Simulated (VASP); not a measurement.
# GaIr (R-3m) in VASP: notebook, part 2 of 2

VASP 6.6.1. Earlier steps stand in the parts before.

## 3. Single point, PBEsol

Contents of INCAR:

```
PREC     = Accurate       # precision mode
ENCUT    = 520            # plane-wave cutoff, eV
EDIFF    = 1E-7           # SCF threshold, eV
ISMEAR   = 0              # smearing method
SIGMA    = 0.15           # smearing width, eV
LREAL    = False          # projectors in reciprocal space
LASPH    = True           # aspherical terms in the spheres
NELM     = 100            # most SCF steps
ALGO     = Fast           # electronic algorithm
ISIF     = 2              # what is computed and relaxed
LWAVE    = False          # write WAVECAR
LCHARG   = True           # write CHGCAR
GGA      = PS             # functional
LELF     = True           # ELF
LVHAR    = True         
NBANDS   = 18             # bands
```

Contents of KPOINTS:

```
Automatic mesh
0
Gamma
  18 18 18
```

Contents of POSCAR:

```
GaIr
1.0
    3.0417850070     -0.3255046686     -0.3255046686
   -0.3255046686      3.0417850070     -0.3255046686
   -0.3255046686     -0.3255046686      3.0417850070
Ga Ir
1 1
Direct
    0.0000000000      0.0000000000      0.0000000000
    0.5000000000      0.5000000000      0.5000000000
```

Potentials or basis: VASP PAW PBE potentials, release 64 (Ga_d, Ir).

Launch:

```
$ cat potpaw_PBE.64/Ga_d/POTCAR potpaw_PBE.64/Ir/POTCAR > POTCAR
$ mpirun -np 1 vasp_std > vasp.out
```

Wall time 2.5 min (1 thread of Intel Xeon Platinum 8488C (Sapphire Rapids), shared host); peak memory 0.39 GiB.

Results (log left out):

```yaml
Free_energy: -10.9219 eV
Pressure: 57.8 GPa
Band_gap_on_the_k_mesh: zero (bands 11 and 12 overlap by 0.80 eV)
```

Stress tensor (GPa, compression positive):
```
57.82 71.83 71.83
71.83 57.82 71.83
71.83 71.83 57.82
```

Levels at points of the mesh, in eV from the Fermi level:
```csv
k point,band 7,band 8,band 9,band 10,band 11,band 12,band 13,band 14,band 15,band 16
"(0.00, 0.00, 0.00)",-4.60,-4.60,-2.79,-1.60,-1.60,4.84,4.94,4.94,12.57,13.86
"(0.50, 0.00, 0.00)",-7.75,-5.11,-5.09,-2.45,-1.92,0.32,7.70,8.51,9.76,10.01
"(0.50, 0.50, 0.00)",-4.78,-4.48,-2.75,-2.50,-0.75,-0.41,1.86,6.50,7.10,12.35
"(0.50, 0.50, 0.50)",-6.93,-6.52,-2.32,-0.60,-0.60,2.40,2.40,4.07,6.90,6.90
```

Caveat: the cell stands under pressure; the PAW data sets were made with another functional, which shifts forces and pressure a little; spin-orbit coupling is left out, which moves the levels of the heavy elements.

## 4. Single point, PBEsol

Contents of INCAR:

```
  ALGO = Fast
  EDIFF = 1E-7
  ENCUT = 520
  GGA = PS
  ISIF = 2
  ISMEAR = 0
  LASPH = T
  LCHARG = F
  LREAL = F
  LWAVE = F
  NBANDS = 18
  NELM = 60
  PREC = Accurate
  SIGMA = 0.15
```

Contents of KPOINTS:

```
k-points
0
Gamma
  18 18 18
```

Contents of POSCAR:

```
GaIr
1.0
    3.0450424290      0.3661194709      0.3661194709
    0.3661194709      3.0450424290      0.3661194709
    0.3661194709      0.3661194709      3.0450424290
Ga Ir
1 1
Direct
    0.0000000000      0.0000000000      0.0000000000
    0.5000000000      0.5000000000      0.5000000000
```

Launch:

```
$ cat potpaw_PBE.64/Ga_d/POTCAR potpaw_PBE.64/Ir/POTCAR > POTCAR
$ mpirun -np 1 vasp_std > vasp.out
```

It took 2.6 min on 1 thread of Intel Xeon Platinum 8488C (Sapphire Rapids), shared host; peak memory 0.39 GiB.

Results (log left out):

```
Free energy            : -13.2531 eV
Pressure               : 23.2 GPa
Band gap on the k mesh : zero (bands 11 and 12 overlap by 0.97 eV)
```

Stress tensor (GPa, compression positive):
```
 23.23 -10.56 -10.56
-10.56  23.23 -10.56
-10.56 -10.56  23.23
```

Levels at points of the mesh, in eV from the Fermi level:
| k point | band 9 | band 10 | band 11 | band 12 | band 13 | band 14 |
| --- | --- | --- | --- | --- | --- | --- |
| (0.00, 0.00, 0.00) | -2.02 | -2.02 | -1.81 | 4.21 | 4.21 | 5.54 |
| (0.50, 0.00, 0.00) | -3.16 | -3.08 | -2.30 | 0.35 | 8.39 | 8.60 |
| (0.50, 0.50, 0.00) | -2.23 | -2.07 | -1.45 | -0.47 | 2.02 | 4.83 |
| (0.50, 0.50, 0.50) | -3.99 | -0.62 | -0.62 | 2.23 | 3.99 | 6.14 |

Caveat: the cell stands under pressure; the PAW data sets were made with another functional, which shifts forces and pressure a little; spin-orbit coupling is left out, which moves the levels of the heavy elements.

## 5. Single point, PBEsol

Contents of INCAR:

```
  PREC = Accurate
  ENCUT = 520
  EDIFF = 1E-6
  ISMEAR = 0
  SIGMA = 0.15
  LREAL = False
  LASPH = True
  NELM = 60
  ALGO = Fast
  ISIF = 2
  LWAVE = False
  LCHARG = True
  GGA = PS
  LELF = True
  LVHAR = True
  NBANDS = 18
```

Contents of KPOINTS:

```
Automatic mesh
0
Gamma
  18 18 18
```

Contents of POSCAR:

```
GaIr
1.0
    3.0867510517     -0.4748847772     -0.4748847772
   -0.4748847772      3.0867510517     -0.4748847772
   -0.4748847772     -0.4748847772      3.0867510517
Ga Ir
1 1
Direct
    0.0000000000      0.0000000000      0.0000000000
    0.5000000000      0.5000000000      0.5000000000
```

Launch:

```
$ cat potpaw_PBE.64/Ga_d/POTCAR potpaw_PBE.64/Ir/POTCAR > POTCAR
$ mpirun -np 1 vasp_std > vasp.out
```

It took 1.9 min on 1 thread of Intel Xeon Platinum 8488C (Sapphire Rapids), shared host; peak memory 0.39 GiB.

Results (log left out):

```yaml
Free_energy: -4.8232 eV
Pressure: 132.8 GPa
Band_gap_on_the_k_mesh: zero (bands 11 and 12 overlap by 0.55 eV)
```

Stress tensor (GPa, compression positive):
```
132.78 146.52 146.52
146.52 132.78 146.52
146.52 146.52 132.78
```

Levels at points of the mesh, in eV from the Fermi level:
| k point | band 9 | band 10 | band 11 | band 12 | band 13 | band 14 |
| --- | --- | --- | --- | --- | --- | --- |
| (0.00, 0.00, 0.00) | -3.52 | -1.88 | -1.88 | 5.47 | 5.47 | 7.09 |
| (0.50, 0.00, 0.00) | -5.40 | -2.51 | -2.44 | 0.05 | 7.11 | 7.81 |
| (0.50, 0.50, 0.00) | -2.82 | -2.37 | -0.52 | 1.32 | 1.43 | 5.46 |
| (0.50, 0.50, 0.50) | -2.29 | -1.09 | -1.09 | 2.33 | 2.33 | 3.04 |

Caveat: the cell stands under pressure; the PAW data sets were made with another functional, which shifts forces and pressure a little; spin-orbit coupling is left out, which moves the levels of the heavy elements.

## 6. Single point, PBEsol

Contents of INCAR:

```
PREC = Accurate
ENCUT = 520
EDIFF = 1E-6
ISMEAR = 0
SIGMA = 0.15
LREAL = F
LASPH = T
NELM = 60
ALGO = Fast
ISIF = 2
LWAVE = F
LCHARG = F
GGA = PS
NBANDS = 18
```

Contents of KPOINTS:

```
regular mesh
0
Gamma
  18 18 18
```

Contents of POSCAR:

```
GaIr
1.0
    3.0126630325     -0.1585612122     -0.1585612122
   -0.1585612122      3.0126630325     -0.1585612122
   -0.1585612122     -0.1585612122      3.0126630325
Ga Ir
1 1
Direct
    0.0000000000      0.0000000000      0.0000000000
    0.5000000000      0.5000000000      0.5000000000
```

Potentials or basis: VASP PAW PBE potentials, release 64 (Ga_d, Ir).

Launch:

```
$ cat potpaw_PBE.64/Ga_d/POTCAR potpaw_PBE.64/Ir/POTCAR > POTCAR
$ mpirun -np 1 vasp_std > vasp.out
```

It took 2 min on 1 thread of Intel Xeon Platinum 8488C (Sapphire Rapids), shared host; peak memory 0.39 GiB.

Results (log left out):

```
Free energy            : -13.5502 eV
Pressure               : 14.7 GPa
Band gap on the k mesh : zero (bands 11 and 12 overlap by 0.75 eV)
```

Stress tensor (GPa, compression positive):
```
14.74 19.80 19.80
19.80 14.74 19.80
19.80 19.80 14.74
```

Levels at points of the mesh, in eV from the Fermi level:
| k point | band 8 | band 9 | band 10 | band 11 | band 12 | band 13 | band 14 | band 15 |
| --- | --- | --- | --- | --- | --- | --- | --- | --- |
| (0.00, 0.00, 0.00) | -5.06 | -1.95 | -1.38 | -1.38 | 3.88 | 4.28 | 4.28 | 10.26 |
| (0.50, 0.00, 0.00) | -4.95 | -4.22 | -2.99 | -1.53 | 0.36 | 8.47 | 9.80 | 10.24 |
| (0.50, 0.50, 0.00) | -4.03 | -2.59 | -2.59 | -2.46 | -0.20 | 2.46 | 4.75 | 7.80 |
| (0.50, 0.50, 0.50) | -6.56 | -1.89 | -0.16 | -0.16 | 2.83 | 2.83 | 5.29 | 6.25 |

Caveat: the cell stands under pressure; the PAW data sets were made with another functional, which shifts forces and pressure a little; spin-orbit coupling is left out, which moves the levels of the heavy elements.

## 7. Single point, PBEsol

Contents of INCAR:

```
PREC = Accurate ; ENCUT = 520
EDIFF = 1E-6 ; ISMEAR = 0
SIGMA = 0.15 ; LREAL = F
LASPH = T ; NELM = 100
ALGO = Fast ; ISIF = 2
LWAVE = F ; LCHARG = F
GGA = PS ; NBANDS = 18
```

Contents of KPOINTS:

```
Automatic mesh
0
Gamma
  18 18 18
```

Contents of POSCAR:

```
GaIr
1.0
    3.0153303795      0.1884581487      0.1884581487
    0.1884581487      3.0153303795      0.1884581487
    0.1884581487      0.1884581487      3.0153303795
Ga Ir
1 1
Direct
    0.0000000000      0.0000000000      0.0000000000
    0.5000000000      0.5000000000      0.5000000000
```

Launch:

```
$ cat potpaw_PBE.64/Ga_d/POTCAR potpaw_PBE.64/Ir/POTCAR > POTCAR
$ mpirun -np 1 vasp_std > vasp.out
```

It took 1.9 min on 1 thread of Intel Xeon Platinum 8488C (Sapphire Rapids), shared host; peak memory 0.39 GiB.

Results (log left out):

```
Free energy            : -13.7508 eV
Pressure               : 11.7 GPa
Band gap on the k mesh : zero (bands 11 and 12 overlap by 0.92 eV)
```

Stress tensor (GPa, compression positive):
```
11.75 -7.07 -7.07
-7.07 11.75 -7.07
-7.07 -7.07 11.75
```

Levels at points of the mesh, in eV from the Fermi level:
```tsv
k point	band 8	band 9	band 10	band 11	band 12	band 13	band 14	band 15
(0.00, 0.00, 0.00)	-5.06	-1.75	-1.75	-1.43	3.84	3.84	4.56	10.25
(0.50, 0.00, 0.00)	-5.13	-3.74	-3.27	-1.76	0.34	8.57	9.39	9.78
(0.50, 0.50, 0.00)	-4.06	-2.56	-2.55	-2.53	-0.27	2.40	4.69	6.98
(0.50, 0.50, 0.50)	-6.58	-2.48	-0.25	-0.25	2.88	3.98	4.72	4.72
```

Caveat: the cell stands under pressure; the PAW data sets were made with another functional, which shifts forces and pressure a little; spin-orbit coupling is left out, which moves the levels of the heavy elements.

## 8. The runs side by side

| cell | further INCAR settings | gap on the mesh (eV) | pressure (GPa) |
| --- | --- | --- | --- |
| a = 3.278 Å, angles 109.5°, 2 atoms | ALGO = Fast; EDIFF = 1e-06; NBANDS = 18 | none | 251.5 |
| a = 3.076 Å, angles 101.4°, 2 atoms | ALGO = Fast; EDIFF = 1e-07; NBANDS = 18 | none | 57.8 |
| a = 3.089 Å, angles 75.7°, 2 atoms | ALGO = Fast; EDIFF = 1e-07; NBANDS = 18 | none | 23.2 |
| a = 3.159 Å, angles 105.7°, 2 atoms | ALGO = Fast; EDIFF = 1e-06; NBANDS = 18 | none | 132.8 |
| a = 3.021 Å, angles 95.9°, 2 atoms | ALGO = Fast; EDIFF = 1e-06; NBANDS = 18 | none | 14.7 |
| a = 3.027 Å, angles 82.7°, 2 atoms | ALGO = Fast; EDIFF = 1e-06; NBANDS = 18 | none | 11.7 |

Alike in all rows: task single point; level PBEsol; potentials or basis VASP PAW PBE potentials, release 64 (Ga_d, Ir); no spin polarisation; k mesh 18 × 18 × 18; cutoff (eV) 520; smearing gaussian 0.15 eV.

Caveats: the cell stands under pressure; the PAW data sets were made with another functional, which shifts forces and pressure a little; spin-orbit coupling is left out, which moves the levels of the heavy elements; atoms lie so close that the PAW spheres overlap strongly, which falsifies energies and pressures (at least some runs).

Absolute energies hang on the potentials; compare differences alone.
